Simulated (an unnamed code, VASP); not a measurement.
# GaN: VASP beside the unnamed code, part 2 of 3

Wanted: the spread between two codes on one cell, functional and k mesh. The cell is taken from a series of runs on this material, whose earlier steps may have relaxed, scaled, displaced or heated it; both programs get it as it stands.

VASP 6.6.1 and the unnamed code.

So far: Set-up; VASP: zone-centre phonons, PBE.

### 2. VASP: zone-centre phonons, PBE (continued)

Level of this step: PBE; plane waves and PAW (N, Ga_d) (VASP).

Parts of OUTCAR (step 2):

```text
ion  position               nearest neighbor table
   1  0.333  0.667  0.376-   4 1.90   4 1.90   4 1.90   3 1.91
   2  0.667  0.333  0.876-   3 1.90   3 1.90   3 1.90   4 1.91
   3  0.333  0.667  0.999-   2 1.90   2 1.90   2 1.90   1 1.91
   4  0.667  0.333  0.499-   1 1.90   1 1.90   1 1.90   2 1.91

  LATTYP: Found a hexagonal cell.
 ALAT       =     3.1071916365
 C/A-ratio  =     1.6296971946

 Subroutine GETGRP returns: Found 12 space group operations
 (whereof  6 operations were pure point group operations)

The static configuration has the point symmetry C_3v.
 The point group associated with its full space group is C_6v.

 Found    185 irreducible k-points:

   k-points           NKPTS =    185   k-points in BZ     NKDIM =    185   number of bands    NBANDS=     24

   dimension x,y,z NGX =    28 NGY =   28 NGZ =   40
   dimension x,y,z NGXF=    56 NGYF=   56 NGZF=   80

   ENCUT  =  600.0 eV  44.10 Ry    6.64 a.u.   6.21  6.21 10.11*2*pi/ulx,y,z

   NELECT =      36.0000    total number of electrons

 k-points in reciprocal lattice and weights: Automatic mesh
   0.00000000  0.00000000  0.00000000       0.000
   0.05555556 -0.00000000  0.00000000       0.002
   0.11111111 -0.00000000  0.00000000       0.002
   0.16666667  0.00000000  0.00000000       0.002
   0.22222222  0.00000000  0.00000000       0.002
   0.27777778  0.00000000  0.00000000       0.002
   0.33333333  0.00000000  0.00000000       0.002
   0.38888889  0.00000000  0.00000000       0.002
   0.44444444  0.00000000  0.00000000       0.002
[...]
-1.553595818  2.690906892  0.000000000     0.000000000  0.371621925  0.000000000
     0.000000000  0.000000000  5.063781493     0.000000000  0.000000000  0.197480875

 POSITION                                       TOTAL-FORCE (eV/Angst)
 -----------------------------------------------------------------------------------
      0.00000      1.79394      1.90235         0.000000      0.000000     -0.000695
      1.55360      0.89697      4.43424        -0.000000      0.000000     -0.000695
      0.00000      1.79394      5.06035        -0.000000      0.000000      0.000695
      1.55360      0.89697      2.52846        -0.000000     -0.000000      0.000695
 -----------------------------------------------------------------------------------
    total drift:                                0.000000      0.000000      0.000156

 MACROSCOPIC STATIC DIELECTRIC TENSOR (including local field effects in DFT)
 ------------------------------------------------------
           5.367644     0.000000     0.000000
           0.000000     5.367644     0.000000
          -0.000000     0.000000     5.539928
 ------------------------------------------------------

 PIEZOELECTRIC TENSOR (including local field effects)  for field in x, y, z        (C/m^2)
          XX          YY          ZZ          XY          YZ          ZX
  --------------------------------------------------------------------------------
  x     0.00000    -0.00000     0.00000     0.00000     0.00000     0.55510
  y    -0.00000     0.00000     0.00000     0.00000     0.55510     0.00000
  z     0.49173     0.49173    -1.00156     0.00000    -0.00000     0.00000

 BORN EFFECTIVE CHARGES (including local field effects) (in |e|, cummulative output)
 ---------------------------------------------------------------------------------
 ion    1
    1    -2.58162    -0.00000     0.00000
    2    -0.00000    -2.58162    -0.00000
    3    -0.00000    -0.00000    -2.71527
 ion    2
    1    -2.58162    -0.00000    -0.00000
    2    -0.00000    -2.58162     0.00000
    3     0.00000     0.00000    -2.71527
 ion    3
    1     2.58162     0.00000    -0.00000
    2     0.00000     2.58162     0.00000
    3     0.00000     0.00000     2.71527
 ion    4
    1     2.58162     0.00000     0.00000
    2     0.00000     2.58162    -0.00000
    3     0.00000    -0.00000     2.71527

 Eigenvectors and eigenvalues of the dynamical matrix
 ----------------------------------------------------

   1 f  =   22.453724 THz   141.080908 2PiTHz  748.975607 cm-1    92.861098 meV
             X         Y         Z           dx          dy          dz
      0.000000  1.793938  1.902348     0.000000    0.000000   -0.703573
      1.553596  0.896969  4.434239    -0.000000   -0.000000    0.703573
      0.000000  1.793938  5.060351     0.000000    0.000000    0.070602
      1.553596  0.896969  2.528460    -0.000000   -0.000000   -0.070602

   2 f  =   18.602394 THz   116.882288 2PiTHz  620.509068 cm-1    76.933285 meV
             X         Y         Z           dx          dy          dz
      0.000000  1.793938  1.902348     0.585104    0.301944    0.000000
      1.553596  0.896969  4.434239    -0.585104   -0.301944   -0.000000
      0.000000  1.793938  5.060351     0.229133    0.118244   -0.000000
      1.553596  0.896969  2.528460    -0.229133   -0.118244    0.000000

   3 f  =   18.602394 THz   116.882288 2PiTHz  620.509068 cm-1    76.933285 meV
             X         Y         Z           dx          dy          dz
      0.000000  1.793938  1.902348     0.301944   -0.585104   -0.000000
      1.553596  0.896969  4.434239    -0.301944    0.585104    0.000000
      0.000000  1.793938  5.060351     0.118244   -0.229133   -0.000000
      1.553596  0.896969  2.528460    -0.118244    0.229133   -0.000000

   4 f  =   18.151988 THz   114.052302 2PiTHz  605.485132 cm-1    75.070555 meV
             X         Y         Z           dx          dy          dz
      0.000000  1.793938  1.902348     0.573430    0.295921    0.000000
      1.553596  0.896969  4.434239     0.573430    0.295921    0.000000
      0.000000  1.793938  5.060351    -0.256955   -0.132603   -0.000000
      1.553596  0.896969  2.528460    -0.256955   -0.132603   -0.000000

   5 f  =   18.151988 THz   114.052302 2PiTHz  605.485132 cm-1    75.070555 meV
             X         Y         Z           dx          dy          dz
      0.000000  1.793938  1.902348    -0.295921    0.573430   -0.000000
      1.553596  0.896969  4.434239    -0.295921    0.573430   -0.000000
      0.000000  1.793938  5.060351     0.132603   -0.256955    0.000000
      1.553596  0.896969  2.528460     0.132603   -0.256955    0.000000

   6 f  =   17.531009 THz   110.150577 2PiTHz  584.771510 cm-1    72.502394 meV
             X         Y         Z           dx          dy          dz
      0.000000  1.793938  1.902348     0.000000   -0.000000   -0.645207
      1.553596  0.896969  4.434239     0.000000    0.000000   -0.645207
      0.000000  1.793938  5.060351    -0.000000   -0.000000    0.289323
      1.553596  0.896969  2.528460    -0.000000    0.000000    0.289323

   7 f  =   10.644210 THz    66.879543 2PiTHz  355.052622 cm-1    44.020895 meV
             X         Y         Z           dx          dy          dz
      0.000000  1.793938  1.902348     0.000000    0.000000    0.070602
      1.553596  0.896969  4.434239    -0.000000    0.000000   -0.070602
      0.000000  1.793938  5.060351    -0.000000   -0.000000    0.703573
      1.553596  0.896969  2.528460     0.000000    0.000000   -0.703573

   8 f  =    3.879727 THz    24.377043 2PiTHz  129.413760 cm-1    16.045254 meV
             X         Y         Z           dx          dy          dz
      0.000000  1.793938  1.902348     0.229144    0.118222    0.000000
      1.553596  0.896969  4.434239    -0.229144   -0.118222    0.000000
      0.000000  1.793938  5.060351    -0.585133   -0.301888    0.000000
      1.553596  0.896969  2.528460     0.585133    0.301888    0.000000

   9 f  =    3.879727 THz    24.377043 2PiTHz  129.413760 cm-1    16.045254 meV
             X         Y         Z           dx          dy          dz
      0.000000  1.793938  1.902348    -0.118222    0.229144   -0.000000
      1.553596  0.896969  4.434239     0.118222   -0.229144   -0.000000
      0.000000  1.793938  5.060351     0.301888   -0.585133   -0.000000
      1.553596  0.896969  2.528460    -0.301888    0.585133   -0.000000

  10 f/i=    0.000225 THz     0.001415 2PiTHz    0.007514 cm-1     0.000932 meV
             X         Y         Z           dx          dy          dz
      0.000000  1.793938  1.902348     0.287576   -0.030156    0.000000
      1.553596  0.896969  4.434239     0.287576   -0.030156    0.000000
      0.000000  1.793938  5.060351     0.641765   -0.067296    0.000000
      1.553596  0.896969  2.528460     0.641765   -0.067296    0.000000

  11 f/i=    0.000225 THz     0.001415 2PiTHz    0.007514 cm-1     0.000932 meV
             X         Y         Z           dx          dy          dz
      0.000000  1.793938  1.902348     0.030156    0.287576   -0.000000
      1.553596  0.896969  4.434239     0.030156    0.287576   -0.000000
      0.000000  1.793938  5.060351     0.067296    0.641765   -0.000000
      1.553596  0.896969  2.528460     0.067296    0.641765   -0.000000

  12 f/i=    0.004403 THz     0.027666 2PiTHz    0.146872 cm-1     0.018210 meV
             X         Y         Z           dx          dy          dz
      0.000000  1.793938  1.902348     0.000000   -0.000000   -0.289323
      1.553596  0.896969  4.434239     0.000000   -0.000000   -0.289323
      0.000000  1.793938  5.060351     0.000000   -0.000000   -0.645207
      1.553596  0.896969  2.528460     0.000000   -0.000000   -0.645207

 MACROSCOPIC STATIC DIELECTRIC TENSOR IONIC CONTRIBUTION
 ------------------------------------------------------
           3.624243     0.000000    -0.000000
           0.000000     3.624243     0.000000
          -0.000000     0.000000     4.296232
 ------------------------------------------------------

 ELASTIC MODULI CONTR FROM IONIC RELAXATION (kBar)
 Direction    XX          YY          ZZ          XY          YZ          ZX
 --------------------------------------------------------------------------------
 XX       -1113.0202    458.2366    628.0866     -0.0000      0.0000      0.0000
 YY         458.2366  -1113.0202    628.0866     -0.0000     -0.0000      0.0000
 ZZ         628.0866    628.0866  -1204.9561      0.0000      0.0000     -0.0000
 XY          -0.0000     -0.0000      0.0000   -785.6284      0.0000      0.0000
 YZ           0.0000     -0.0000      0.0000      0.0000   -289.7582     -0.0000
 ZX          -0.0000      0.0000     -0.0000      0.0000     -0.0000   -308.5356
 --------------------------------------------------------------------------------

 PIEZOELECTRIC TENSOR IONIC CONTR  for field in x, y, z        (C/m^2)
          XX          YY          ZZ          XY          YZ          ZX
  --------------------------------------------------------------------------------
  x    -0.00000     0.00000    -0.00000     0.00000    -0.00000    -0.99502
  y     0.00000    -0.00000     0.00000     0.00000    -0.96427    -0.00000
  z    -1.11596    -1.11596     2.14093    -0.00000    -0.00000     0.00000
```

(Part 2 of 3 ends here.)

[Lines on the potential files, build, host, timing and source positions are cut from VASP's logs without a mark.]

[Logs are printed without paths, hosts, clocks, repeated set-up lines and the standing remarks that a program may print on its own settings, such as how far it seeks lower states.]

[Hosts, paths, dates, database ids (printed as entryN), source tags and the programs' standing remarks are cut or masked in the printed files.]

[VASP runs that did not converge can be left out without a line of their own.]
